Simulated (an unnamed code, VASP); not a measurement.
**Cross-check of CaS between VASP and the unnamed code**

Wanted: the spread between two codes on one cell, functional and k mesh. The cell comes out of the VASP series on this material, whose earlier steps may have relaxed, scaled or displaced it; both programs get it as it stands.

Calculated with the unnamed code; plane waves, with VASP 6.6.1 beside it; zone-centre phonons at PBE.

## 1. The starting structure

Symmetry: Fm-3m, No. 225, cubic system. The conventional cell has a = 5.686 Å, b = 5.686 Å, c = 5.686 Å, α = 90.00°, β = 90.00°, γ = 90.00°. Nearest to Ca lie 6 S at 2.84 Å. S has 6 Ca at 2.84 Å nearest. Farther neighbours and most contacts between anions are not listed.

## 2. The unnamed code: zone-centre phonons, PBE

The unnamed code runs on its default PAW (the set named soft_2) files.

Second derivatives magnify differences that forces hide, and they need a tight electronic threshold.

The input, input.yaml:

```yaml
crystal:
  lattice:
    - [0.0, 2.843, 2.843]
    - [2.843, 0.0, 2.843]
    - [2.843, 2.843, 0.0]
  atoms:
    - { symbol: Ca, position: [0.0, 0.0, 0.0] }
    - { symbol: S, position: [0.5, 0.5, 0.5] }
hamiltonian:
  xc: pbe
  pseudopotentials: { kind: paw }
kpoints:
  mp_grid: { grid: [12, 12, 12] }
scf:
  occupations: { method: fixed }
phonons:
  method: dfpt
  qpoints: [[0, 0, 0]]
  dielectric: true
  rigid_motions: translations
```

The run is started by

```
$ dft run input.yaml --threads 4 --pin off --max-ram 9216MiB --backend cpu --events-out ev --progress --plain --runs-dir out
```

Numbers of over 12 decimals in the logs are rounded to 6 here.

The log of the run:

```text
Engine: dft, aarch64-unknown-linux-gnu
Pseudopotentials: kind: paw
Pseudopotential: Ca, paw, valence charge 10, recommended cutoff 420 eV (normal), Ca.paw
Pseudopotential: S, paw, valence charge 6, recommended cutoff 420 eV (normal), S.paw
Functional definition: PBE
  parameter kappa = 0.804
  parameter beta = 0.066725
  exchange = pbe_x(kappa = kappa, mu = beta*pi^2/3)
  correlation = pbe_c(beta = beta)
Crystal: 2 atoms, lattice volume = 45.958 Å³
Basis set: ecut = 420 eV, 893 PW (Γ), exchange–correlation on 54×54×54 points (8 copies of the dense FFT grid, shifted against one another)
Bands: 12, of which v1, the nominal top of the filled ones, is band 8 counted from 1 (7 counted from 0)
Symmetry: 48 space group operations
k-points: 163 of 1728 (irreducible under 8 space group operations, time reversal used)
Non-local potential: Ca, projectors of the file, l = 0: 3, l = 1: 2, l = 2: 2
Non-local potential: S, projectors of the file, l = 0: 2, l = 1: 2, l = 2: 2
PAW form: soft (Blöchl's): semilocal exchange-correlation on the pseudo side does not see the compensation charge
PAW one-centre angular grid: Ca, 110 points (default); XC on 64 Gauss nodes
PAW one-centre angular grid: S, 110 points (default); XC on 64 Gauss nodes
Initial density: superposition of atomic densities (neutral atoms: chi_scale 0, normalization atom), corrected by the library's trained network
Initial wavefunctions: pseudopotential atomic-orbital guess
Functional: x = pbe(κ = 0.804, μ = 0.219515), c = pbe(β = 0.066725)
SCF iter   1: F=—  HF=-2723.260773 eV  |F-HF|=—  |Δ(HF+E_count)|=         —  Δρ=3.79e-4  dr2=4.10e-5  ethr=1.77e-3  ⟨swp⟩=4.6  Hψ=11115  notcnv=0  defer=76
preconditioner: auto → none  [insulator: Δε(μ)=2.346 eV  Ē_g=16.325 eV  n_scr=14 (ndim 8)  ℏωp=20.5 eV  f_vac=0.000  ε∞_Penn≈2.6]
SCF iter   2: F=—  HF=-2723.260566 eV  |F-HF|=—  |Δ(HF+E_count)|=   2.07e-4  Δρ=3.44e-4  dr2=9.20e-5  ethr=2.56e-7  ⟨swp⟩=3.0  Hψ=5302  notcnv=0  defer=312
SCF iter   3: F=—  HF=-2723.260554 eV  |F-HF|=—  |Δ(HF+E_count)|=   1.27e-5  Δρ=1.14e-4  dr2=5.00e-6  ethr=2.56e-7  ⟨swp⟩=2.3  Hψ=3079  notcnv=0  defer=267
SCF iter   4: F=—  HF=-2723.260570 eV  |F-HF|=—  |Δ(HF+E_count)|=   1.63e-5  Δρ=4.10e-5  dr2=6.44e-7  ethr=3.12e-8  ⟨swp⟩=2.0  Hψ=3094  notcnv=0  defer=17
SCF iter   5: F=—  HF=-2723.260571 eV  |F-HF|=—  |Δ(HF+E_count)|=   9.96e-7  Δρ=1.72e-5  dr2=2.07e-7  ethr=4.02e-9  ⟨swp⟩=3.0  Hψ=3171  notcnv=0  defer=3
SCF iter   6: F=—  HF=-2723.260571 eV  |F-HF|=—  |Δ(HF+E_count)|=   7.53e-9  Δρ=6.90e-6  dr2=3.65e-8  ethr=1.29e-9  ⟨swp⟩=2.0  Hψ=2406  notcnv=0  defer=3
SCF iter   7: F=—  HF=-2723.260571 eV  |F-HF|=—  |Δ(HF+E_count)|=   9.76e-9  Δρ=1.69e-6  dr2=2.28e-9  ethr=2.28e-10  ⟨swp⟩=2.0  Hψ=2453  notcnv=0  defer=3
SCF iter   8: F=—  HF=-2723.260571 eV  |F-HF|=—  |Δ(HF+E_count)|=  6.26e-10  Δρ=5.06e-7  dr2=2.10e-10  ethr=1.42e-11  ⟨swp⟩=2.7  Hψ=2922  notcnv=0  defer=3
SCF iter   9: F=-2723.260571 eV  HF=-2723.260571 eV  |F-HF|=1.55e-11  |Δ(HF+E_count)|=  6.09e-11  Δρ=1.52e-7  dr2=1.88e-11  ethr=1.00e-12  ⟨swp⟩=7.6  Hψ=11870  notcnv=0
SCF 1 converged in 9 iterations: F = -2723.260571 eV  dr2 = 1.88e-11
  greatest PAW one-centre occupation: 0.995 electrons in one spin orbital (limit 2), on the Ca atom at site 0 (counted from 0), in its partial waves of l = 0
NSCF: frozen V_eff on 1 k-points
DFPT response loops at Γ: preconditioner auto → none (the input reference at scf.mixing.eps_inf says where Resta's filter doesn't serve); β = 0.50; Broyden in place of MSR1
SCF converged after 9 iterations
Free energy (F): -2723.260571 eV
Harris-Foulkes:  -2723.260571 eV  (|F-HF|=1.55e-11)
Internal energy: -2723.260571 eV  (E = F + TS)
E sigma→0 (E₀):  -2723.260571 eV
Fermi energy:    6.017945 eV
--- Per-component energies (eV) ---
  E_band       = -133.794054
  E_kinetic    = 386.703496
  E_local      = -821.691397  (includes V_loc(G=0)·N_el)
  E_nonlocal   = 91.689122
  E_hartree    = 269.948291
  E_xc         = -236.099076
  E_vxc        = -260.925744  (∫ρ·V_xc dr)
  E_paw        = -1458.676912  (= ΣΔE_a)
  E_vpaw       = -69.466162  (= ΣTr[D̂ρ^β])
  E_aug_tail   = -0.000004  (compensation charges beyond the density's cutoff)
  E_ewald      = -955.134092
  E_smearing   = -0.000000  (= −TS)
  E_closure    = 0.000000  (closes the sum)
  Σ components = -2723.260571   (vs F -2723.260571, Δ=0.00e0)
--- Band table (eV; the first three rows and the last of 163) ---
  k-point 0: bands = [... 4 lower, -5.3174, 6.0179, 6.0179, 6.0179, 10.1814, 10.1814, 10.1814, 10.2021]
  k-point 1: bands = [... 4 lower, -5.2681, 5.6924, 5.9105, 5.9105, 10.1786, 10.2877, 10.2877, 10.5753]
  k-point 2: bands = [... 4 lower, -5.1305, 4.9724, 5.6493, 5.6493, 10.1964, 10.5714, 10.5714, 11.4276]
  k-point 162: bands = [... 4 lower, -4.5724, 4.2302, 4.2302, 4.4634, 10.8473, 10.8473, 12.0244, 12.4590]
--- Phonons (Γ-DFPT): 2 representative perturbations + reference, on 163 of 1728 k-points (Σ response iterations 6) ---
  k mesh reduced under 8 symmetry operations, with k and −k counted as one. Each operation leaves every solved perturbation unchanged. A smaller set is not considered because the run solves the response to a homogeneous field
  ASR residual: 1.435e-4 → 0.000e0 eV/Å²; symmetrization residual: 3.542e-7 eV/Å²
  ASR residual per site (eV/Å²): 7.59e-5 1.44e-4
  Γ frequencies (cm⁻¹): 0.00 0.00 0.00 221.62 221.62 221.62
  ε∞ (high-frequency dielectric tensor):
        5.016031    -0.000000     0.000000
        0.000000     5.016031    -0.000000
        0.000000     0.000000     5.016031
  ε⁰ (static dielectric tensor: ions relaxed, cell fixed):
       11.843663    -0.000000     0.000000
        0.000000    11.843663    -0.000000
        0.000000    -0.000000    11.843663
  ε⁰ − ε∞ (ionic part):
        6.827632     0.000000     0.000000
        0.000000     6.827632    -0.000000
        0.000000    -0.000000     6.827632
  softest optical mode at Γ: 221.62 cm⁻¹; the repairs (sum rule, projections) moved no ω² at Γ by more than (1.11 cm⁻¹)²
  Born effective charges Z* (e; rows j = field, columns β = displacement):
    site 0:
         2.36191    0.00000    0.00000
         0.00000    2.36191   -0.00000
         0.00000    0.00000    2.36191
    site 1:
        -2.36191   -0.00000   -0.00000
         0.00000   -2.36191    0.00000
         0.00000   -0.00000   -2.36191
  Z* charge neutrality: 5.469e-6 e pre-enforcement
  k-mesh period / interband length: 48.2 Å / 2.01 Å = 23.99 at k = (0.0000, 0.0000, 0.0000), direct gap 4.163 eV — 14 or more, which is no proof of convergence
  optical modes at Γ without the LO–TO term, one row a degenerate level:
      ω (cm⁻¹)  modes    IR ((D/Å)²/amu)
        221.62      3            21.6772
  optical modes at Γ + LO–TO along q̂ = [1.0000, 0.0000, 0.0000]:
      ω (cm⁻¹)  modes    IR ((D/Å)²/amu)
        221.62      2            14.4515
        340.54      1             7.2257
  optical modes at Γ + LO–TO along q̂ = [0.0000, 1.0000, 0.0000]:
      ω (cm⁻¹)  modes    IR ((D/Å)²/amu)
        221.62      2            14.4515
        340.54      1             7.2257
  optical modes at Γ + LO–TO along q̂ = [0.0000, 0.0000, 1.0000]:
      ω (cm⁻¹)  modes    IR ((D/Å)²/amu)
        221.62      2            14.4515
        340.54      1             7.2257
--- Phonons (arbitrary-q DFPT): 1 explicit q-point ---
  q = [0, 0, 0] (of the zone-centre solve; hermiticity 2.20e-7, symmetrization 1.82e-14): -0.00 -0.00 0.00 221.62 221.62 221.62
  sum rule: each row above includes the acoustic sum rule's correction from the zone centre's row sums; it moved no ω² by more than (1.10 cm⁻¹)²
```

Run time: 11 s. Hardware: 4 threads of Arm Neoverse V2, shared host; peak memory 0.59 GiB; 42 s of CPU time.

In the SCF lines HF is the Harris–Foulkes energy and dr2 the Hartree energy of the density residual, in eV; the loop may stop once dr2 is under the threshold and the program's other checks hold. Hψ counts applications of the Hamiltonian.

(Part 1 of 2 ends here.)

[Lines on the potential files, build, host, timing and source positions are cut from VASP's logs without a mark.]

[Logs are printed without paths, hosts, clocks, repeated set-up lines and the standing remarks that a program may print on its own settings, such as how far it seeks lower states.]

[Hosts, paths, dates, database ids (printed as entryN), source tags and the programs' standing remarks are cut or masked in the printed files.]
